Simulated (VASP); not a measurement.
# ZnAg (R-3m) in VASP: single point with r2SCAN

Aim: the single point of ZnAg with r2SCAN.

Program: VASP 6.6.1. These are calculated values, not measurements. Logs are shortened: lines on timing, memory, paths and dates and some standing lists are left out, and cuts for length are marked.

## Step 1: The cell of the first run

The structure is trigonal, space group R-3m (No. 166). Conventional cell: a = 4.350 Å, b = 4.350 Å, c = 5.754 Å, α = 90.00°, β = 90.00°, γ = 120.00°. Within 3.5 Å of Zn (site symmetry -3m) lie 8 Ag at 2.69 to 2.88 Å and 6 Zn at 3.16 Å. Ag (site symmetry -3m) has 8 Zn at 2.69 to 2.88 Å and 6 Ag at 3.16 Å within 3.5 Å.

## Step 2: Single point, r2SCAN

Input file POSCAR:

```
ZnAg
1.0
    3.1580951049      0.0820284443      0.0820284443
    0.0820284443      3.1580951049      0.0820284443
    0.0820284443      0.0820284443      3.1580951049
Zn Ag
1 1
Direct
    0.5000000000      0.5000000000      0.5000000000
    0.0000000000      0.0000000000      0.0000000000
```

Input file INCAR.step1:

```
SYSTEM = ZnAg
PREC     = Accurate       ! precision mode
ENCUT    = 520            ! plane-wave cutoff, eV
ISMEAR   = 0              ! smearing method
SIGMA    = 0.15           ! smearing width, eV
LREAL    = .False.        ! projectors in reciprocal space
LASPH    = .True.         ! aspherical terms in the spheres
NELM     = 80             ! most SCF steps
NBANDS   = 18             ! bands
GGA      = PE             ! functional
ALGO     = Normal         ! electronic algorithm
EDIFF    = 1E-4           ! SCF threshold, eV
LWAVE    = .True.         ! write WAVECAR
LCHARG   = .False.        ! write CHGCAR
```

Input file INCAR.step2:

```
SYSTEM = ZnAg
PREC     = Accurate       ! precision mode
ENCUT    = 520            ! plane-wave cutoff, eV
EDIFF    = 1E-6           ! SCF threshold, eV
ISMEAR   = 0              ! smearing method
SIGMA    = 0.15           ! smearing width, eV
LREAL    = .False.        ! projectors in reciprocal space
LASPH    = .True.         ! aspherical terms in the spheres
NELM     = 80             ! most SCF steps
ALGO     = Normal         ! electronic algorithm
ISIF     = 2              ! what is computed and relaxed
LWAVE    = .False.        ! write WAVECAR
LCHARG   = .False.        ! write CHGCAR
METAGGA  = R2SCAN         ! meta-GGA
LMIXTAU  = .True.       
NBANDS   = 18             ! bands
ISTART   = 1
```

Input file KPOINTS:

```
regular mesh
0
Gamma
  16 16 16
  0 0 0
```

Potentials or basis: VASP PAW PBE potentials, release 64 (Zn, Ag).

On the command line:

```sh
cat potpaw_PBE.64/Zn/POTCAR potpaw_PBE.64/Ag/POTCAR > POTCAR
cp INCAR.step1 INCAR
mpirun -np 1 vasp_std > vasp.out
cp INCAR.step2 INCAR
mpirun -np 1 vasp_std > vasp.out
```

OUTCAR:

```text
SYSTEM = ZnAg
   PREC = Accurate
   ENCUT = 520
   EDIFF = 1E-6
   ISMEAR = 0
   LREAL = .False.
   LASPH = .True.
   NELM = 80
   ISIF = 2
   METAGGA = R2SCAN
   ISTART = 1

 ion  position               nearest neighbor table
   1  0.500  0.500  0.500-   2 2.69   2 2.69   2 2.69   2 2.69   2 2.69   2 2.69   2 2.88   2 2.88

   2  0.000  0.000  0.000-   1 2.69   1 2.69   1 2.69   1 2.69   1 2.69   1 2.69   1 2.88   1 2.88

  LATTYP: Found a trigonal (rhomboedric) cell.
 ALAT       =     3.1602249956
 COS(alpha) =     0.0525517938

  Lattice vectors:

 A1 = (   3.1580951049,   0.0820284443,   0.0820284443)
 A2 = (   0.0820284443,   3.1580951049,   0.0820284443)
 A3 = (   0.0820284443,   0.0820284443,   3.1580951049)

Analysis of symmetry for initial positions (statically):
=====================================================================
 Subroutine PRICEL returns:
 Original cell was already a primitive cell.

 Routine SETGRP: Setting up the symmetry group for a
 trigonal (rhombohedral) supercell.

 Subroutine GETGRP returns: Found 12 space group operations
 (whereof 12 operations were pure point group operations)
 out of a pool of 12 trial point group operations.

The static configuration has the point symmetry D_3d.

Analysis of symmetry for dynamics (positions and initial velocities):
=====================================================================
 Subroutine PRICEL returns:
 Original cell was already a primitive cell.

 Routine SETGRP: Setting up the symmetry group for a
 trigonal (rhombohedral) supercell.

 Subroutine GETGRP returns: Found 12 space group operations
 (whereof 12 operations were pure point group operations)
 out of a pool of 12 trial point group operations.

The dynamic configuration has the point symmetry D_3d.

 Subroutine INISYM returns: Found 12 space group operations
 (whereof 12 operations are pure point group operations),
 and found     1 'primitive' translations

----------------------------------------------------------------------------------------

                                     Primitive cell

  volume of cell :      31.4348

  direct lattice vectors                    reciprocal lattice vectors
     3.158095105  0.082028444  0.082028444     0.317063559 -0.008026926 -0.008026926
     0.082028444  3.158095105  0.082028444    -0.008026926  0.317063559 -0.008026926
     0.082028444  0.082028444  3.158095105    -0.008026926 -0.008026926  0.317063559

  length of vectors
     3.160224996  3.160224996  3.160224996     0.317266707  0.317266707  0.317266707

  position of ions in fractional coordinates (direct lattice)
     0.500000000  0.500000000  0.500000000
     0.000000000  0.000000000  0.000000000

  ion indices of the primitive-cell ions
   primitive index   ion index
                 1           1
                 2           2

----------------------------------------------------------------------------------------

 KPOINTS: regular mesh

Automatic generation of k-mesh.
 Grid dimensions read from file:
 generate k-points for:   16   16   16

 Generating k-lattice:

  Cartesian coordinates                     Fractional coordinates (reciprocal lattice)
     0.019816472 -0.000501683 -0.000501683     0.062500000  0.000000000  0.000000000
    -0.000501683  0.019816472 -0.000501683     0.000000000  0.062500000  0.000000000
    -0.000501683 -0.000501683  0.019816472     0.000000000  0.000000000  0.062500000

  Length of vectors
     0.019829169  0.019829169  0.019829169

  Shift w.r.t. Gamma in fractional coordinates (k-lattice)
     0.000000000  0.000000000  0.000000000

 Subroutine IBZKPT returns following result:
 ===========================================

 Found    417 irreducible k-points:

 Following reciprocal coordinates:
            Coordinates               Weight
  0.000000  0.000000  0.000000      1.000000
  0.062500  0.000000  0.000000      6.000000
  0.125000  0.000000  0.000000      6.000000
  0.187500  0.000000  0.000000      6.000000
  0.250000  0.000000  0.000000      6.000000
  0.312500  0.000000  0.000000      6.000000
[... 16 lines left out ...]
 -0.125000  0.062500 -0.000000     12.000000
 -0.062500  0.062500  0.000000      6.000000
 [... further k-points ...]
   k-points           NKPTS =    417   k-points in BZ     NKDIM =    417   number of bands    NBANDS=     18
   number of dos      NEDOS =    301   number of ions     NIONS =      2
   total plane-waves  NPLWV =  13824
   dimension x,y,z NGX =    24 NGY =   24 NGZ =   24
   dimension x,y,z NGXF=    48 NGYF=   48 NGZF=   48
   ions per type =               1   1
   NGX,Y,Z   is equivalent  to a cutoff of  12.63, 12.63, 12.63 a.u.
   NGXF,Y,Z  is equivalent  to a cutoff of  25.25, 25.25, 25.25 a.u.
 SYSTEM =  ZnAg
   PREC   = accura    normal or accurate (medium, high low for compatibility)
   ISTART =      1    job   : 0-new  1-cont  2-samecut
   ICHARG =      0    charge: 1-file 2-atom 10-const
   ISPIN  =      1    spin polarized calculation?
   LNONCOLLINEAR =      F non collinear calculations
   LSORBIT =      F    spin-orbit coupling
   LASPH  =      T    aspherical Exc in radial PAW
   ENCUT  =  520.0 eV  38.22 Ry    6.18 a.u.   5.88  5.88  5.88*2*pi/ulx,y,z
   NELM   =     80;   NELMIN=  2; NELMDL=  0     # of ELM steps
   EDIFF  = 0.1E-05   stopping-criterion for ELM
   LREAL  =      F    real-space projection
   EDIFFG = 0.1E-04   stopping-criterion for IOM
   NSW    =      0    number of steps for IOM
   IBRION =     -1    ionic relax: 0-MD 1-quasi-New 2-CG
   NFREE  =      0    steps in history (QN), initial steepest desc. (CG)
   ISIF   =      2    stress and relaxation
   ISYM   =      2    0-nonsym 1-usesym 2-fastsym
   POTIM  = 0.5000    time-step for ionic-motion
   TEBEG  =    0.0;   TEEND  =   0.0 temperature during run
   PSTRESS=    0.0 pullay stress
   NELECT =      23.0000    total number of electrons
   NUPDOWN=      -1.0000    fix difference up-down
   EMIN   =  10.00;   EMAX   =-10.00  energy-range for DOS
   EFERMI =   0.00;   METHOD = LEGACY
   ISMEAR =     0;   SIGMA  =   0.15  broadening in eV -4-tet -1-fermi 0-gaus
   EFERMI_NEDOS =   21; number of points for ismear=-14 and -15
   IALGO  =     38    algorithm
   IMIX   =      4    mixing-type and parameters
     AMIX     =   0.40;   BMIX     =  1.00
     AMIX_MAG =   1.60;   BMIX_MAG =  1.00
  volume/ion in A,a.u.               =      15.72       106.07
  Fermi-wavevector in a.u.,A,eV,Ry     =   1.475187  2.787699 29.608687  2.176177
  Thomas-Fermi vector in A             =   2.589867
   LORBIT       =      0    0 simple, 1 ext, 2 COOP (PROOUT), +10 PAW based schemes
   METAGGA = R2SCAN    functional components
   LHFCALC =     F    Hartree Fock is set to
   AEXX    =    0.0000 exact exchange contribution
   IVDW    =     0    specifies the selected vdW correction
   LEPSILON=     F    determine dielectric tensor
   LRPA    =     F    only Hartree local field effects (RPA)
 non-spin polarized calculation
 Gauss-broadening in eV      SIGMA  =   0.15
  energy-cutoff  :      520.00
  volume of cell :       31.43
 maximum number of plane-waves:       863
   NGX = 11   NGY = 11   NGZ = 11

 number of electron      23.0000005 magnetization

 Free energy of the ion-electron system (eV)
  ---------------------------------------------------
  ext. energy  EPLUGINS =         0.00000000
  ---------------------------------------------------
  free energy    TOTEN  =       -30.28078085 eV

  energy without entropy =      -30.27557562  energy(sigma->0) =      -30.27817823

 E-fermi :   6.2955     XC(G=0): -13.0642

 val. band max:        6.2826029308   @ k =  -0.1250  -0.3125   0.0625
 cond. band min:       6.2981353016   @ k =   0.5000   0.5000   0.2500
 fundamental gap:      0.0155323708
 Fermi energy:         6.2954766513

 k-point     1 :       0.0000    0.0000    0.0000
  band No.  band energies     occupation
      1      -3.5456      2.00000
      2      -2.0353      2.00000
      3      -2.0353      2.00000
      4      -1.4957      2.00000
      5      -1.4957      2.00000
      6      -1.3147      2.00000
[... 10 lines left out ...]
     17      17.6388      0.00000
     18      25.5513      0.00000

 k-point     2 :       0.0625    0.0000    0.0000
  band No.  band energies     occupation
      1      -3.4781      2.00000
      2      -2.0226      2.00000
      3      -2.0175      2.00000
      4      -1.4951      2.00000
      5      -1.4906      2.00000
      6      -1.3164      2.00000
[... 10 lines left out ...]
     17      18.2455      0.00000
     18      25.2303      0.00000

 k-point     3 :       0.1250    0.0000    0.0000
  band No.  band energies     occupation
      1      -3.2777      2.00000
      2      -1.9860      2.00000
      3      -1.9662      2.00000
      4      -1.4931      2.00000
      5      -1.4763      2.00000
      6      -1.3208      2.00000
[... 10 lines left out ...]
     17      19.8328      0.00000
     18      24.4645      0.00000

 k-point     4 :       0.1875    0.0000    0.0000
  band No.  band energies     occupation
      1      -2.9530      2.00000
      2      -1.9295      2.00000
      3      -1.8867      2.00000
      4      -1.4892      2.00000
      5      -1.4563      2.00000
      6      -1.3251      2.00000
[... 375 lines left out ...]
      4      -1.4897      2.00000
      5      -1.4215      2.00000
      6      -1.3424      2.00000
[... 10 lines left out ...]
     17      21.9258      0.00000
     18      23.5571      0.00000

 k-point    23 :      -0.1250    0.0625   -0.0000
  band No.  band energies     occupation
      1      -3.1965      2.00000
      2      -1.9661      2.00000
      3      -1.9517      2.00000
      4      -1.4947      2.00000
      5      -1.4468      2.00000
      6      -1.3334      2.00000
[... 10 lines left out ...]
     17      19.9453      0.00000
     18      24.6114      0.00000

 k-point    24 :      -0.0625    0.0625    0.0000
  band No.  band energies     occupation
      1      -3.4029      2.00000
      2      -2.0041      2.00000
      3      -2.0029      2.00000
      4      -1.4960      2.00000
      5      -1.4717      2.00000
      6      -1.3235      2.00000
[... 10 lines left out ...]
     17      18.3225      0.00000
     18      25.3654      0.00000

 [... further k-points ...]
[... 5 lines left out ...]
  --------------------------------------------------------------------------------------
  -------------------------------------------------------------------------------------
  Total       -0.1227280     -0.1227280     -0.1227280     -0.4801351     -0.4801351     -0.4801351
  in kB       -6.2552313     -6.2552313     -6.2552313    -24.4716394    -24.4716394    -24.4716394
  external PRESSURE =      -6.2552313 kB  Pullay stress =       0.0000000 kB

 VOLUME and BASIS-vectors are now :
 -----------------------------------------------------------------------------
  energy-cutoff  :      520.00
  volume of cell :       31.43
      direct lattice vectors                 reciprocal lattice vectors
     3.158095105  0.082028444  0.082028444     0.317063559 -0.008026926 -0.008026926
     0.082028444  3.158095105  0.082028444    -0.008026926  0.317063559 -0.008026926
     0.082028444  0.082028444  3.158095105    -0.008026926 -0.008026926  0.317063559

 POSITION                                       TOTAL-FORCE (eV/Angst)
 -----------------------------------------------------------------------------------
      1.66108      1.66108      1.66108         0.000000      0.000000      0.000000
      0.00000      0.00000      0.00000        -0.000000     -0.000000     -0.000000
 -----------------------------------------------------------------------------------
    total drift:                                0.000000      0.000000     -0.000000

  FREE ENERGIE OF THE ION-ELECTRON SYSTEM (eV)
  ---------------------------------------------------
  free  energy   TOTEN  =       -30.2807808503 eV

  energy  without entropy=      -30.2755756195  energy(sigma->0) =      -30.27817823
```

Wall time 5.5 min (1 thread of Intel Xeon Platinum 8259CL at 2.50GHz (Skylake/Cascade Lake), shared host); peak memory 0.35 GiB.

What came out:

| Item | Value |
| --- | --- |
| Free energy | -30.2808 eV |
| Pressure | -0.6 GPa |
| Band gap on the k mesh | zero (an odd number of electrons rules out a gap without spin polarisation) |

Caveat: the PAW data sets were made with another functional, which shifts forces and pressure a little.
